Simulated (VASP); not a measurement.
# Sr2Fe2S2OF2: how cutoff and mesh change the moments

How far do the magnetic moments of Sr2Fe2S2OF2 depend on cutoff and mesh? The starting structure is a measured crystal structure from the Crystallography Open Database. The reference starts from antiferromagnetic moments, in one pattern that fits into this cell.

Main program and level: VASP 6.6.1; Kohn-Sham DFT with plane waves and PAW; PBEsol.

### 1. The structure

The structure is tetragonal, space group I4/mmm (No. 139). Conventional cell: a = 4.040 Å, b = 4.040 Å, c = 17.998 Å, α = 90.00°, β = 90.00°, γ = 90.00°. Nearest to Sr lie 4 F at 2.47 Å and 1 O at 3.08 Å and 4 S at 3.18 Å. Fe has 2 O at 2.02 Å and 4 S at 2.63 Å nearest. Nearest to S lie 4 Fe at 2.63 Å and 4 Sr at 3.18 Å. Nearest to F lie 4 Sr at 2.47 Å. Nearest to O lie 4 Fe at 2.02 Å and 2 Sr at 3.08 Å. Farther neighbours and most contacts between anions are not listed.

Coordinates:

```cif
data_structure
_symmetry_space_group_name_H-M 'I4/mmm'
_symmetry_Int_Tables_number 139
_cell_length_a 4.0400
_cell_length_b 4.0400
_cell_length_c 17.9980
_cell_angle_alpha 90.000
_cell_angle_beta 90.000
_cell_angle_gamma 90.000
_cell_volume 293.76
loop_
_atom_site_label
_atom_site_type_symbol
_atom_site_symmetry_multiplicity
_atom_site_Wyckoff_symbol
_atom_site_fract_x
_atom_site_fract_y
_atom_site_fract_z
_atom_site_occupancy
Sr1 Sr 4 e 0.50000 0.50000 0.82900 1
Fe1 Fe 4 c 0.00000 0.50000 0.00000 1
S1 S 4 e 0.00000 0.00000 0.90619 1
F1 F 4 d 0.50000 0.00000 0.75000 1
O1 O 2 b 0.50000 0.50000 0.00000 1
```

### 2. Reference run

INCAR reads:

```
SYSTEM = Sr2Fe2S2OF2
PREC = Accurate
ENCUT = 480
EDIFF = 1E-07
NELM = 200
ISMEAR = 0
SIGMA = 0.05
LREAL = .FALSE.
ALGO = Normal
GGA = PS
NBANDS = 47
ISPIN = 2
MAGMOM = 0 0 3.6 -3.6 0 0 0 0 0
LASPH = .TRUE.
LMAXMIX = 4
LORBIT = 11
LWAVE = .FALSE.
LCHARG = .FALSE.
KPAR = 8
```

POSCAR reads:

```
Sr2Fe2S2OF2
1.0
    0.0000000000     -4.0400000000      0.0000000000
   -4.0400000000      0.0000000000      0.0000000000
    2.0200000000     -2.0200000000     -8.9990000000
Sr Fe S F O
2 2 2 2 1
Direct
    0.3290000000      0.6710000000      0.3420000000
    0.6710000000      0.3290000000      0.6580000000
    0.5000000000      0.0000000000      0.0000000000
    0.0000000000      0.5000000000      0.0000000000
    0.9061900000      0.0938100000      0.1876200000
    0.0938100000      0.9061900000      0.8123800000
    0.7500000000      0.7500000000      0.5000000000
    0.2500000000      0.2500000000      0.5000000000
    0.5000000000      0.5000000000      0.0000000000
```

KPOINTS reads:

```
Automatic mesh
0
Gamma
8 8 8
0 0 0
```

PAW data sets: Sr_sv, Fe, S, F and O (PBE family, release 64).

Launch:

```sh
> mpirun -np 8 vasp_std
```

The program printed:

```text
[banner, memory and clock lines left out]
running    8 mpi-ranks, on    1 nodes
 distrk:  each k-point on    1 cores,    8 groups
 distr:  one band on    1 cores,    1 groups

 POSCAR found type information on POSCAR SrFeS F O
 POSCAR found :  5 types and       9 ions
|                                                                             |
|           W    W    AA    RRRRR   N    N  II  N    N   GGGG   !!!           |
|           W    W   A  A   R    R  NN   N  II  NN   N  G    G  !!!           |
|           W    W  A    A  R    R  N N  N  II  N N  N  G       !!!           |
|           W WW W  AAAAAA  RRRRR   N  N N  II  N  N N  G  GGG   !            |
|           WW  WW  A    A  R   R   N   NN  II  N   NN  G    G                |
|           W    W  A    A  R    R  N    N  II  N    N   GGGG   !!!           |
|                                                                             |
|     For optimal performance we recommend to set                             |
|       NCORE = 2 up to number-of-cores-per-socket                            |
|     NCORE specifies how many cores store one orbital (NPAR=cpu/NCORE).      |
|     This setting can greatly improve the performance of VASP for DFT.       |
|     The default, NCORE=1 might be grossly inefficient on modern             |
|     multi-core architectures or massively parallel machines. Do your        |
|     Unfortunately you need to use the default for GW and RPA                |
|     calculations (for HF NCORE is supported but not extensively tested      |
|     yet).                                                                   |
|                                                                             |

|                                                                             |
|               ----> ADVICE to this user running VASP <----                  |
|                                                                             |
|     You enforced a specific xc type in the INCAR file but a different       |
|     [... a line on the potential file left out ...]
|     I HOPE YOU KNOW WHAT YOU ARE DOING!                                     |
|                                                                             |

 LDA part: xc-table for (Slater+PW92), standard interpolation
 POSCAR, INCAR and KPOINTS ok, starting setup
 FFT: planning ... GRIDC
 FFT: planning ... GRID_SOFT
 FFT: planning ... GRID
 WAVECAR not read
 entering main loop
       N       E                     dE             d eps       ncg     rms          rms(c)
DAV:   1     0.687856620231E+03    0.68786E+03   -0.29183E+04 11092   0.137E+03
DAV:   2     0.298654161091E+02   -0.65799E+03   -0.61718E+03 11605   0.376E+02
DAV:   3    -0.579366631509E+02   -0.87802E+02   -0.85611E+02 13898   0.152E+02
DAV:   4    -0.646788718856E+02   -0.67422E+01   -0.66797E+01 17640   0.383E+01
DAV:   5    -0.650182399942E+02   -0.33937E+00   -0.33870E+00 18271   0.726E+00    0.340E+01
DAV:   6    -0.673131222818E+02   -0.22949E+01   -0.10430E+02 15313   0.743E+01    0.526E+01
DAV:   7    -0.573829924366E+02    0.99301E+01   -0.63968E+01 15448   0.849E+01    0.186E+01
DAV:   8    -0.582278547721E+02   -0.84486E+00   -0.79404E+00 14707   0.117E+01    0.921E+00
DAV:   9    -0.576985100625E+02    0.52934E+00   -0.13432E+00 17886   0.123E+01    0.251E+00
DAV:  10    -0.576935496723E+02    0.49604E-02   -0.52634E-01 16368   0.450E+00    0.137E+00
DAV:  11    -0.576929452881E+02    0.60438E-03   -0.50663E-02 17476   0.132E+00    0.869E-01
DAV:  12    -0.576927373054E+02    0.20798E-03   -0.67746E-03 17241   0.514E-01    0.588E-01
DAV:  13    -0.576911040133E+02    0.16333E-02   -0.52014E-03 16841   0.577E-01    0.322E-01
DAV:  14    -0.576907320632E+02    0.37195E-03   -0.16362E-03 16673   0.283E-01    0.210E-01
DAV:  15    -0.576912735470E+02   -0.54148E-03   -0.41189E-04 16040   0.157E-01    0.199E-01
DAV:  16    -0.576911451315E+02    0.12842E-03   -0.79023E-04 15513   0.236E-01    0.556E-02
DAV:  17    -0.576911431996E+02    0.19319E-05   -0.15272E-04 17544   0.662E-02    0.308E-02
DAV:  18    -0.576911421375E+02    0.10621E-05   -0.17234E-05 15736   0.305E-02    0.153E-02
DAV:  19    -0.576911417364E+02    0.40109E-06   -0.45195E-06 16496   0.189E-02    0.731E-03
DAV:  20    -0.576911416224E+02    0.11396E-06   -0.14284E-06 16392   0.999E-03    0.283E-03
DAV:  21    -0.576911416554E+02   -0.32963E-07   -0.39206E-07 13226   0.299E-03
   1 F= -.57691142E+02 E0= -.57685680E+02  d E =-.109241E-01  mag=    -0.0000
```

Elapsed: 3.5 min, on 8 MPI ranks of Intel Xeon Platinum 8488C (Sapphire Rapids), shared host; peak memory 5.5 GiB; 24 min of CPU time.

Lines that name or quote the potential files are left out of all logs, and their timing lines are given in words.

OUTCAR, selected parts (step 2):

```text
ion  position               nearest neighbor table
   1  0.329  0.671  0.342-   8 2.47   7 2.47   8 2.47   7 2.47   9 3.08   5 3.18   5 3.18   5 3.18
                             5 3.18   4 3.68   3 3.68   3 3.68   4 3.68   2 4.03   2 4.03   2 4.03
   2  0.671  0.329  0.658-   8 2.47   7 2.47   8 2.47   7 2.47   9 3.08   6 3.18   6 3.18   6 3.18
                             6 3.18   3 3.68   4 3.68   4 3.68   3 3.68   1 4.03   1 4.03   1 4.03
   3  0.500  0.000  0.000-   9 2.02   9 2.02   6 2.63   5 2.63   6 2.63   5 2.63   4 2.86   4 2.86
                             4 2.86   4 2.86   2 3.68   1 3.68   2 3.68   1 3.68
   4  0.000  0.500  0.000-   9 2.02   9 2.02   6 2.63   5 2.63   6 2.63   5 2.63   3 2.86   3 2.86
                             3 2.86   3 2.86   1 3.68   2 3.68   1 3.68   2 3.68
   5  0.906  0.094  0.188-   3 2.63   4 2.63   4 2.63   3 2.63   1 3.18   1 3.18   1 3.18   1 3.18

  LATTYP: Found a body centered tetragonal cell.
 ALAT       =     4.0400000000
 C/A-ratio  =     4.4549504950

 Subroutine GETGRP returns: Found 16 space group operations
 (whereof 16 operations were pure point group operations)

The static configuration has the point symmetry D_4h.

 Found     59 irreducible k-points:

   k-points           NKPTS =     59   k-points in BZ     NKDIM =     59   number of bands    NBANDS=     47

   dimension x,y,z NGX =    30 NGY =   30 NGZ =   70
   dimension x,y,z NGXF=    60 NGYF=   60 NGZF=  140

   ENCUT  =  480.0 eV  35.28 Ry    5.94 a.u.   7.22  7.22 16.87*2*pi/ulx,y,z

   NELECT =      68.0000    total number of electrons

 k-points in reciprocal lattice and weights: Automatic mesh
   0.00000000  0.00000000  0.00000000       0.002
   0.12500000  0.00000000  0.00000000       0.016
   0.25000000  0.00000000  0.00000000       0.016
   0.37500000  0.00000000  0.00000000       0.016
   0.50000000  0.00000000  0.00000000       0.008
   0.12500000  0.12500000  0.00000000       0.008
   0.25000000  0.12500000  0.00000000       0.031
   0.37500000  0.12500000  0.00000000       0.031
   0.50000000  0.12500000  0.00000000       0.031
[...]
-0.12500000  0.12500000  0.37500000       0.008
   0.00000000  0.00000000  0.50000000       0.002

 average (electrostatic) potential at core
       1 -36.1944       2 -36.1944       3 -45.4669       4 -45.4669       5 -87.1216
       6 -87.1216       7 -75.7483       8 -75.7483       9 -72.2533

 E-fermi :   4.2966

 spin component 1
 k-point     1 :       0.0000    0.0000    0.0000
  band No.  band energies     occupation
    ...
     30       2.0866      1.00000
     31       2.3060      1.00000
     32       2.4612      1.00000
     33       3.3921      1.00000
     34       3.8764      1.00000
     35       4.4620      0.00000
     36       4.6239      0.00000
     37       5.0817      0.00000
     38       5.8403      0.00000
     39       6.6125      0.00000
    ...

 k-point     2 :       0.1250    0.0000    0.0000
  band No.  band energies     occupation
    ...
     30       2.1234      1.00000
     31       2.2846      1.00000
     32       2.4421      1.00000
     33       3.2515      1.00000
     34       3.8803      1.00000
     35       4.5154      0.00000
     36       4.5979      0.00000
     37       5.2737      0.00000
     38       5.8190      0.00000
     39       7.1177      0.00000
    ...

 k-point     3 :       0.2500    0.0000    0.0000
  band No.  band energies     occupation
    ...
     30       2.1949      1.00000
     31       2.1969      1.00000
     32       2.2592      1.00000
     33       3.1322      1.00000
     34       3.8829      1.00000
     35       4.6467      0.00000
     36       4.7587      0.00000
     37       5.6394      0.00000
     38       5.7682      0.00000
     39       7.6948      0.00000
    ...

 k-point     4 :       0.3750    0.0000    0.0000
  band No.  band energies     occupation
    ...
     30       1.8712      1.00000
     31       2.2530      1.00000
     32       2.2712      1.00000
     33       3.2816      1.00000
     34       3.8921      1.00000
     35       4.7811      0.00000
     36       5.0284      0.00000
     37       5.7185      0.00000
     38       5.9260      0.00000
     39       7.3695      0.00000
    ...

 k-point     5 :       0.5000    0.0000    0.0000
  band No.  band energies     occupation
    ...
     30       1.7462      1.00000
     31       2.2720      1.00000
     32       2.2790      1.00000
     33       3.3852      1.00000
     34       3.9002      1.00000
     35       4.8376      0.00000
     36       5.1600      0.00000
     37       5.6982      0.00000
     38       6.0321      0.00000
     39       7.1618      0.00000
    ...

 k-point     6 :       0.1250    0.1250    0.0000
  band No.  band energies     occupation
    ...
     30       2.2437      1.00000
     31       2.4375      1.00000
     32       2.6304      1.00000
     33       3.2539      1.00000
     34       4.0646      1.00000
     35       4.4974      0.00000
     36       4.5489      0.00000
     37       5.3240      0.00000
     38       5.6056      0.00000
     39       7.3667      0.00000
    ...

  Total       -5.3553241     -5.3553241     -3.6032266      0.0000000     -0.0000000     -0.0000000
  in kB      -58.4170144    -58.4170144    -39.3047623      0.0000000     -0.0000000     -0.0000000
  external PRESSURE =     -52.0462637 kB  Pullay stress =       0.0000000 kB

  energy-cutoff  :      480.00
  volume of cell :      146.88
      direct lattice vectors                 reciprocal lattice vectors
     0.000000000 -4.040000000  0.000000000     0.000000000 -0.247524752  0.055561729
    -4.040000000  0.000000000  0.000000000    -0.247524752  0.000000000 -0.055561729
     2.020000000 -2.020000000 -8.999000000     0.000000000  0.000000000 -0.111123458

 POSITION                                       TOTAL-FORCE (eV/Angst)
 -----------------------------------------------------------------------------------
     -2.02000     -2.02000     -3.07766        -0.000000      0.000000      0.114812
      0.00000     -4.04000     -5.92134         0.000000     -0.000000     -0.114812
      0.00000     -2.02000      0.00000         0.000000      0.000000     -0.000000
     -2.02000      0.00000      0.00000         0.000000      0.000000     -0.000000
      0.00000     -4.04000     -1.68839         0.000000      0.000000      0.483979
     -2.02000     -2.02000     -7.31061         0.000000      0.000000     -0.483979
     -2.02000     -4.04000     -4.49950        -0.000000      0.000000     -0.000000
      0.00000     -2.02000     -4.49950         0.000000     -0.000000     -0.000000
     -2.02000     -2.02000      0.00000         0.000000      0.000000     -0.000000
 -----------------------------------------------------------------------------------
    total drift:                               -0.000000     -0.000000     -0.000000

  FREE ENERGIE OF THE ION-ELECTRON SYSTEM (eV)
  ---------------------------------------------------
  free  energy   TOTEN  =       -57.6911416554 eV

  energy  without entropy=      -57.6802175617  energy(sigma->0) =      -57.68567961

 total charge
# of ion       s       p       d       tot
------------------------------------------
    1        1.998   5.757   0.194   7.950
    2        1.998   5.757   0.194   7.950
    3        0.317   0.374   6.120   6.811
    4        0.317   0.374   6.120   6.811
    5        1.317   2.369   0.000   3.686
    6        1.317   2.369   0.000   3.686
    7        1.739   4.366   0.000   6.105
    8        1.739   4.366   0.000   6.105
    9        1.558   3.418   0.000   4.976
--------------------------------------------------
tot         12.300  29.151  12.628  54.079

 magnetization (x)
# of ion       s       p       d       tot
------------------------------------------
    1        0.000   0.000   0.000   0.000
    2        0.000   0.000   0.000   0.000
    3        0.022   0.021   3.175   3.218
    4       -0.022  -0.021  -3.175  -3.218
    5        0.000   0.000   0.000   0.000
    6        0.000   0.000   0.000   0.000
    7        0.000   0.000   0.000   0.000
    8        0.000   0.000   0.000   0.000
    9        0.000   0.000   0.000   0.000
--------------------------------------------------
tot          0.000   0.000   0.000   0.000

[... 6 further parts left out ...]
```

Another run with the same input but another start ends lower by 17 meV an atom, with moments of up to 3.4 μB and 7.9 μB a cell; so the state that PBEsol gives here isn't the lowest.

The PAW data sets were made with PBE, which is usual practice but a small mismatch for other functionals. At this level the cell is under a tension of 5.2 GPa, so at these settings it is away from equilibrium.

Reference: the moments inside the Fe spheres have a mean size of 3.22 μB, and the cell carries 0.00 μB, with no gap.

### 3. Run with a 4×4×4 mesh

Against step 2 the input has a 4×4×4 mesh.

INCAR is that of step 2.

POSCAR is that of step 2.

KPOINTS reads:

```
Automatic mesh
0
Gamma
4 4 4
0 0 0
```

Launch:

```sh
> mpirun -np 8 vasp_std
```

The program printed:

```text
[banner, memory and clock lines left out]
running    8 mpi-ranks, on    1 nodes
[...]
[... a notice as in an earlier step ...]

 [... a notice as in an earlier step ...]

 LDA part: xc-table for (Slater+PW92), standard interpolation
 POSCAR, INCAR and KPOINTS ok, starting setup
[...]
entering main loop
       N       E                     dE             d eps       ncg     rms          rms(c)
DAV:   1     0.685335468404E+03    0.68534E+03   -0.29275E+04  2444   0.137E+03
DAV:   2     0.279539222830E+02   -0.65738E+03   -0.61669E+03  2563   0.377E+02
DAV:   3    -0.582205669735E+02   -0.86174E+02   -0.84031E+02  3115   0.151E+02
DAV:   4    -0.646934886415E+02   -0.64729E+01   -0.64102E+01  3880   0.374E+01
[...]
DAV:  18    -0.577077321986E+02   -0.27638E-06   -0.47133E-06  3360   0.114E-02    0.906E-03
DAV:  19    -0.577077323447E+02   -0.14617E-06   -0.12502E-06  3528   0.856E-03    0.353E-03
DAV:  20    -0.577077322787E+02    0.65996E-07   -0.38789E-07  2688   0.508E-03
   1 F= -.57707732E+02 E0= -.57701997E+02  d E =-.114714E-01  mag=    -0.0000
```

The job ended after 85 s (8 MPI ranks; peak memory 3 GiB; 9 min of CPU time).

Parts of OUTCAR (step 3):

```text
  Total       -5.4154183     -5.4154183     -3.5596021      0.0000000     -0.0000000      0.0000000
  in kB      -59.0725355    -59.0725355    -38.8288970      0.0000000     -0.0000000      0.0000000
  external PRESSURE =     -52.3246560 kB  Pullay stress =       0.0000000 kB

 POSITION                                       TOTAL-FORCE (eV/Angst)
 -----------------------------------------------------------------------------------
     -2.02000     -2.02000     -3.07766        -0.000000      0.000000      0.104084
      0.00000     -4.04000     -5.92134         0.000000     -0.000000     -0.104084
      0.00000     -2.02000      0.00000         0.000000     -0.000000      0.000000
     -2.02000      0.00000      0.00000         0.000000     -0.000000      0.000000
      0.00000     -4.04000     -1.68839         0.000000     -0.000000      0.490291
     -2.02000     -2.02000     -7.31061        -0.000000      0.000000     -0.490291
     -2.02000     -4.04000     -4.49950        -0.000000      0.000000     -0.000000
      0.00000     -2.02000     -4.49950         0.000000      0.000000      0.000000
     -2.02000     -2.02000      0.00000         0.000000     -0.000000      0.000000
 -----------------------------------------------------------------------------------
    total drift:                               -0.000000     -0.000000     -0.000000

  FREE ENERGIE OF THE ION-ELECTRON SYSTEM (eV)
  ---------------------------------------------------
  free  energy   TOTEN  =       -57.7077322787 eV

  energy  without entropy=      -57.6962609249  energy(sigma->0) =      -57.70199660

 magnetization (x)
# of ion       s       p       d       tot
------------------------------------------
    1        0.000   0.000   0.000   0.000
    2        0.000   0.000   0.000   0.000
    3        0.021   0.021   3.173   3.216
    4       -0.021  -0.021  -3.173  -3.216
    5        0.000   0.000   0.000   0.000
    6        0.000   0.000   0.000   0.000
    7        0.000   0.000   0.000   0.000
    8        0.000   0.000   0.000   0.000
    9        0.000   0.000   0.000   0.000
--------------------------------------------------
tot          0.000   0.000   0.000   0.000

[... 1 part as in an earlier step ...]

[... 2 further parts left out ...]
[key lines of the parts left out:]
E-fermi :   4.3187
```

A 4×4×4 mesh: the moments inside the Fe spheres have a mean size of 3.22 μB, and the cell carries 0.00 μB, with no gap.

(Part 1 of 2 ends here.)

[Lines on the potential files, build, host, timing and source positions are cut from VASP's logs without a mark.]

[Logs are printed without paths, hosts, clocks, repeated set-up lines and the standing remarks that a program may print on its own settings, such as how far it seeks lower states.]

[Hosts, paths, dates, database ids (printed as entryN), source tags and the programs' standing remarks are cut or masked in the printed files.]
